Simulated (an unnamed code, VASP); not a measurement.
## Cross-check of MnS (rock-salt MnS, displaced supercell) between VASP and the unnamed code

Wanted: the spread between two codes on one cell, functional and k mesh. The cell is taken from a series of runs on this material, whose earlier steps may have relaxed or scaled it; both programs get it as it stands.

Main program and level: unnamed code; plane waves, with VASP 6.6.1 beside it; single point at RPBE.

## (1) Set-up

The cell holds 64 atoms: 32 Mn and 32 S. Cell: a = 10.314 Å, b = 10.314 Å, c = 10.418 Å, α = 90.0°, β = 90.0°, γ = 90.0°. It derives from MnS (rock-salt), repeated 2×2×2. As first built, before any earlier steps moved the atoms: rock-salt MnS (a = 5.209 A), 2 x 2 x 2 conventional cells, biaxial (x, y) strain -1 %; every coordinate displaced by a Gaussian of 0.03 A.

## (2) the unnamed code: single point, RPBE

The unnamed code runs on its default PAW (the set named soft_2) files.

With cell and atoms fixed, the geometry can't cause a difference; cores, projectors, grids and the points listed under the comparison can.

File input.yaml:

```yaml
crystal:
  lattice:
    - [10.31382, 0.0, 0.0]
    - [0.0, 10.31382, 0.0]
    - [0.0, 0.0, 10.418]
  atoms:
    - { symbol: Mn, position: [0.00077, 0.99461, 0.00536], spin: -4.5 }
    - { symbol: S, position: [0.24968, 0.00621, 0.00059] }
    - { symbol: Mn, position: [0.99927, 0.24787, 0.24722], spin: 4.5 }
    - { symbol: S, position: [0.24772, 0.24884, 0.25022] }
    - { symbol: Mn, position: [0.25029, 0.99694, 0.25237], spin: -4.5 }
    - { symbol: S, position: [0.99458, 0.99988, 0.25019] }
    - { symbol: Mn, position: [0.25071, 0.25079, 0.00446], spin: -4.5 }
    - { symbol: S, position: [0.99823, 0.24947, 0.00605] }
    - { symbol: Mn, position: [0.99318, 0.00049, 0.50127], spin: 4.5 }
    - { symbol: S, position: [0.25333, 0.00172, 0.49713] }
    - { symbol: Mn, position: [0.99609, 0.24791, 0.74984], spin: -4.5 }
    - { symbol: S, position: [0.24972, 0.25075, 0.74579] }
    - { symbol: Mn, position: [0.24719, 0.99953, 0.75307], spin: -4.5 }
    - { symbol: S, position: [0.99538, 0.99789, 0.75144] }
    - { symbol: Mn, position: [0.25261, 0.25102, 0.50081], spin: -4.5 }
    - { symbol: S, position: [0.00211, 0.24964, 0.50023] }
    - { symbol: Mn, position: [0.99571, 0.49566, 0.00338], spin: -4.5 }
    - { symbol: S, position: [0.24992, 0.50303, 0.99926] }
    - { symbol: Mn, position: [0.99928, 0.74967, 0.25085], spin: 4.5 }
    - { symbol: S, position: [0.24602, 0.75152, 0.25074] }
    - { symbol: Mn, position: [0.24893, 0.50337, 0.24847], spin: 4.5 }
    - { symbol: S, position: [0.99893, 0.50056, 0.25134] }
    - { symbol: Mn, position: [0.24895, 0.75179, 0.99837], spin: -4.5 }
    - { symbol: S, position: [0.00105, 0.75072, 0.00356] }
    - { symbol: Mn, position: [0.99792, 0.5019, 0.50351], spin: -4.5 }
    - { symbol: S, position: [0.25768, 0.4991, 0.5049] }
    - { symbol: Mn, position: [0.00369, 0.74831, 0.75047], spin: 4.5 }
    - { symbol: S, position: [0.24917, 0.74666, 0.74918] }
    - { symbol: Mn, position: [0.25128, 0.50205, 0.7488], spin: 4.5 }
    - { symbol: S, position: [0.00664, 0.50235, 0.74574] }
    - { symbol: Mn, position: [0.25108, 0.74892, 0.49706], spin: 4.5 }
    - { symbol: S, position: [0.00134, 0.74991, 0.50416] }
    - { symbol: Mn, position: [0.50006, 0.99783, 0.99939], spin: 4.5 }
    - { symbol: S, position: [0.74477, 0.00281, 0.0005] }
    - { symbol: Mn, position: [0.49728, 0.24742, 0.25336], spin: 4.5 }
    - { symbol: S, position: [0.74228, 0.24951, 0.25004] }
    - { symbol: Mn, position: [0.75111, 0.00567, 0.25326], spin: 4.5 }
    - { symbol: S, position: [0.50359, 0.99592, 0.2523] }
    - { symbol: Mn, position: [0.75254, 0.25218, 0.99919], spin: -4.5 }
    - { symbol: S, position: [0.49787, 0.24995, 0.99578] }
    - { symbol: Mn, position: [0.5013, 0.99702, 0.49943], spin: -4.5 }
    - { symbol: S, position: [0.75072, 0.99638, 0.5018] }
    - { symbol: Mn, position: [0.4983, 0.2521, 0.75705], spin: -4.5 }
    - { symbol: S, position: [0.75163, 0.25153, 0.75209] }
    - { symbol: Mn, position: [0.75615, 0.99834, 0.75191], spin: 4.5 }
    - { symbol: S, position: [0.49939, 0.99748, 0.75541] }
    - { symbol: Mn, position: [0.75246, 0.25216, 0.4954], spin: 4.5 }
    - { symbol: S, position: [0.50356, 0.25217, 0.4986] }
    - { symbol: Mn, position: [0.50525, 0.49803, 0.00147], spin: -4.5 }
    - { symbol: S, position: [0.75429, 0.49895, 0.99638] }
    - { symbol: Mn, position: [0.49814, 0.75199, 0.25403], spin: 4.5 }
    - { symbol: S, position: [0.74704, 0.74937, 0.25117] }
    - { symbol: Mn, position: [0.74901, 0.49442, 0.25397], spin: 4.5 }
    - { symbol: S, position: [0.50034, 0.49683, 0.25125] }
    - { symbol: Mn, position: [0.74218, 0.7546, 0.99968], spin: -4.5 }
    - { symbol: S, position: [0.49404, 0.74454, 0.0003] }
    - { symbol: Mn, position: [0.50359, 0.49459, 0.50023], spin: -4.5 }
    - { symbol: S, position: [0.7478, 0.50147, 0.49484] }
    - { symbol: Mn, position: [0.50095, 0.75278, 0.75274], spin: 4.5 }
    - { symbol: S, position: [0.74863, 0.75007, 0.75509] }
    - { symbol: Mn, position: [0.745, 0.50231, 0.74762], spin: -4.5 }
    - { symbol: S, position: [0.50175, 0.50019, 0.75293] }
    - { symbol: Mn, position: [0.74372, 0.74796, 0.50246], spin: -4.5 }
    - { symbol: S, position: [0.49967, 0.75087, 0.50304] }
magnetization:
  spin_polarized: true
kpoints:
  mp_grid: { grid: [1, 1, 1] }
hamiltonian:
  xc: rpbe
scf:
  occupations: { method: gaussian, width: 0.025 }
  lower_state_search: "off"
output:
  forces: true
  stress: true
  populations: intrinsic
  dos:
    method: { smearing: { sigma: 0.1 } }
    de: 0.1
    projected: { site_lists: { Mn: [Mn], S: [S] } }
  eigenvalues: true
```

Started as:

```console
> dft run input.yaml --threads 4 --pin off --max-ram 8192MiB --backend cpu --events-out ev --progress --plain --runs-dir out
```

Numbers of over 12 decimals in the logs are rounded to 6 here.

The program printed:

```text
Engine: dft, aarch64-unknown-linux-gnu
Pseudopotentials: kind: paw
Pseudopotential: Mn, paw, valence charge 15, recommended cutoff 420 eV (normal), Mn.paw
Pseudopotential: S, paw, valence charge 6, recommended cutoff 420 eV (normal), S.paw
Functional definition: RPBE
  parameter kappa = 0.804
  parameter beta = 0.066725
  exchange = rpbe_x(kappa = kappa, mu = beta*pi^2/3)
  correlation = pbe_c(beta = beta)
Crystal: 64 atoms, lattice volume = 1108.214 Å³
Basis set: ecut = 420 eV, 21727 PW (Γ), exchange–correlation on 144×144×144 points (8 copies of the dense FFT grid, shifted against one another)
Bands: 490, of which v1, the nominal top of the filled ones, is band 336 counted from 1 (335 counted from 0)
Symmetry: 1 space group operations
Space group: P1 (ITA 1), of the structure as read, at distance tolerance 1.0e-4 Å
Magnetic group: BNS 1.1 (UNI 1), of the structure as read, at distance tolerance 1.0e-4 Å
k-points: 1
Non-local potential: Mn, projectors of the file, l = 0: 3, l = 1: 2, l = 2: 3, l = 3: 1
Non-local potential: S, projectors of the file, l = 0: 2, l = 1: 2, l = 2: 2
PAW form: soft (Blöchl's): semilocal exchange-correlation on the pseudo side does not see the compensation charge
PAW frozen core: Mn, regenerated for the run's functional, and the local potential with it (the file was generated under x = pbe(κ = 0.804, μ = 0.219515), c = pbe(β = 0.066725))
PAW frozen core: S, regenerated for the run's functional, and the local potential with it (the file was generated under x = pbe(κ = 0.804, μ = 0.219515), c = pbe(β = 0.066725))
PAW one-centre angular grid: Mn, 590 points (default); XC on 64 Gauss nodes
PAW one-centre angular grid: S, 110 points (default); XC on 64 Gauss nodes
Initial density: superposition of atomic densities (chi_scale 0.1, normalization cell, long waves kept (reshape's long-wave potential 0.02 eV rms))
Starting moments: Σ|m| = 144 μB on 32 of 64 sites
Initial wavefunctions: pseudopotential atomic-orbital guess
Functional: x = rpbe, c = pbe(β = 0.066725)
SCF iter   1: F=—  HF=-153958.706253 eV  |F-HF|=—  |Δ(HF+E_count)|=         —  Δρ=6.85e-2 (↑6.85e-2 ↓6.78e-2)  dr2=1.93e2  dr2_m=2.41e0  M=-7.956 μB ∫|m|=129.070 μB  β_m=0.30  ethr=3.10e-3  ⟨swp⟩=5.0  Hψ=3182  notcnv=0  defer=81
preconditioner: auto → Resta (q_TF=auto, 2.510 Å⁻¹)  ε∞=8.7  [insulator: Δε(μ)=0.068 eV  Ē_g=8.223 eV  σ=0.025 eV  W_gap=0.95  n_scr=288 (ndim 8)  ℏωp=22.8 eV  f_vac=0.000  D(μ)=8.75/eV (n_scr^D=26)  ε∞_Penn≈8.7]
spin=Collinear: Resta preconditioning applied to the charge; magnetization (m = ρ↑ − ρ↓) channel mixes plain (no charge-response kernel on spin).
SCF iter   2: F=—  HF=-153928.747467 eV  |F-HF|=—  |Δ(HF+E_count)|=    3.00e1  Δρ=1.59e-2 (↑1.59e-2 ↓1.44e-2)  dr2=8.17e0  dr2_m=4.12e-1  M=-8.182 μB ∫|m|=139.505 μB  β_m=0.30  ethr=3.10e-3  ⟨swp⟩=3.0  Hψ=2097  notcnv=0  defer=289
Mixer restart at iter 2: flushing history
spin-set hold released at iteration 2 (the charge has settled, or the pull on large starting moments outlasts its swing): the magnetisation degrees of freedom join the quasi-Newton model from the next iteration; the mixer history was flushed
SCF iter   3: F=—  HF=-153928.026859 eV  |F-HF|=—  |Δ(HF+E_count)|=   7.21e-1  Δρ=1.04e-2 (↑1.04e-2 ↓1.01e-2)  dr2=3.32e0  dr2_m=2.26e-1  M=-8.182 μB ∫|m|=140.402 μB  β_m=0.46  ethr=1.22e-3  ⟨swp⟩=3.5  Hψ=1147  notcnv=0  defer=290
SCF iter   4: F=—  HF=-153928.076431 eV  |F-HF|=—  |Δ(HF+E_count)|=   4.96e-2  Δρ=1.02e-2 (↑1.02e-2 ↓9.27e-3)  dr2=4.35e0  dr2_m=2.04e-1  M=-9.924 μB ∫|m|=140.597 μB  β_m=0.52  ethr=4.95e-4  ⟨swp⟩=7.5  Hψ=1309  notcnv=0  defer=291
SCF iter   5: F=—  HF=-153928.423602 eV  |F-HF|=—  |Δ(HF+E_count)|=   3.47e-1  Δρ=8.82e-3 (↑7.57e-3 ↓8.82e-3)  dr2=3.77e0  dr2_m=9.95e-2  M=-9.551 μB ∫|m|=141.417 μB  β_m=0.43  ethr=4.95e-4  ⟨swp⟩=5.0  Hψ=1333  notcnv=0  defer=290
SCF iter   6: F=—  HF=-153928.249085 eV  |F-HF|=—  |Δ(HF+E_count)|=   1.75e-1  Δρ=3.73e-3 (↑3.73e-3 ↓2.96e-3)  dr2=4.30e-1  dr2_m=3.73e-2  M=-8.666 μB ∫|m|=141.404 μB  β_m=0.45  ethr=4.95e-4  ⟨swp⟩=6.5  Hψ=1534  notcnv=0  defer=287
SCF iter   7: F=—  HF=-153928.293561 eV  |F-HF|=—  |Δ(HF+E_count)|=   4.45e-2  Δρ=2.42e-3 (↑2.42e-3 ↓1.51e-3)  dr2=1.44e-1  dr2_m=1.21e-2  M=-9.049 μB ∫|m|=141.412 μB  β_m=0.50  ethr=6.40e-5  ⟨swp⟩=7.0  Hψ=1115  notcnv=0  defer=286
SCF iter   8: F=—  HF=-153928.317808 eV  |F-HF|=—  |Δ(HF+E_count)|=   2.42e-2  Δρ=1.79e-3 (↑1.79e-3 ↓1.40e-3)  dr2=9.36e-2  dr2_m=8.93e-3  M=-9.093 μB ∫|m|=141.573 μB  β_m=0.51  ethr=2.14e-5  ⟨swp⟩=5.0  Hψ=1515  notcnv=0  defer=286
SCF iter   9: F=—  HF=-153928.327078 eV  |F-HF|=—  |Δ(HF+E_count)|=   9.27e-3  Δρ=1.60e-3 (↑1.12e-3 ↓1.60e-3)  dr2=4.09e-2  dr2_m=1.15e-2  M=-9.514 μB ∫|m|=141.622 μB  β_m=0.54  ethr=1.39e-5  ⟨swp⟩=6.0  Hψ=1296  notcnv=0  defer=287
[...]
k-point 0 ↓: bands = [... 332 lower, 9.9541, 10.0962, 10.1486, 10.2080, 10.2470, 10.4986, 10.5538, 10.5635, ... 150 higher]
--- intrinsic populations: 64 sites ---
  site symbol       q [e]    m [muB]
     0     Mn     14.1091    -4.3323
     1      S      6.9104    -0.0766
     2     Mn     14.1069     4.2189
     3      S      6.9120    -0.0461
     4     Mn     14.0815    -4.3364
     5      S      6.8931     0.0221
     6     Mn     14.0581    -4.3199
     7      S      6.9022    -0.0571
     8     Mn     14.1115     4.2364
     9      S      6.9495    -0.0856
    10     Mn     14.0821    -4.3491
    11      S      6.9588    -0.1082
    12     Mn     14.0753    -4.3511
    13      S      6.9225     0.0260
    14     Mn     14.0476    -4.4073
    15      S      6.9312    -0.0176
    16     Mn     14.0469    -4.4462
    17      S      6.9323    -0.0103
    18     Mn     14.0492     4.3594
    19      S      6.9151     0.0578
    20     Mn     14.0773     4.4079
    21      S      6.9270     0.0134
    22     Mn     14.0932    -4.2368
    23      S      6.9307    -0.0118
[...]
56     Mn     13.9944    -4.4968
    57      S      6.9224    -0.0631
    58     Mn     14.0320     4.4137
    59      S      6.9444    -0.0061
    60     Mn     14.1223    -4.2393
    61      S      6.9339    -0.0657
    62     Mn     14.0532    -4.3811
    63      S      6.9434    -0.0172
  spilling = 0.000000 (of n_electrons = 672.000000)
```

Run time: 71 s. Hardware: 4 threads of Arm Neoverse V2, shared host; peak memory 2.9 GiB.

(Part 1 of 2 ends here.)

[Lines on the potential files, build, host, timing and source positions are cut from VASP's logs without a mark.]

[Logs are printed without paths, hosts, clocks, repeated set-up lines and the standing remarks that a program may print on its own settings, such as how far it seeks lower states.]

[Hosts, paths, dates, database ids (printed as entryN), source tags and the programs' standing remarks are cut or masked in the printed files.]
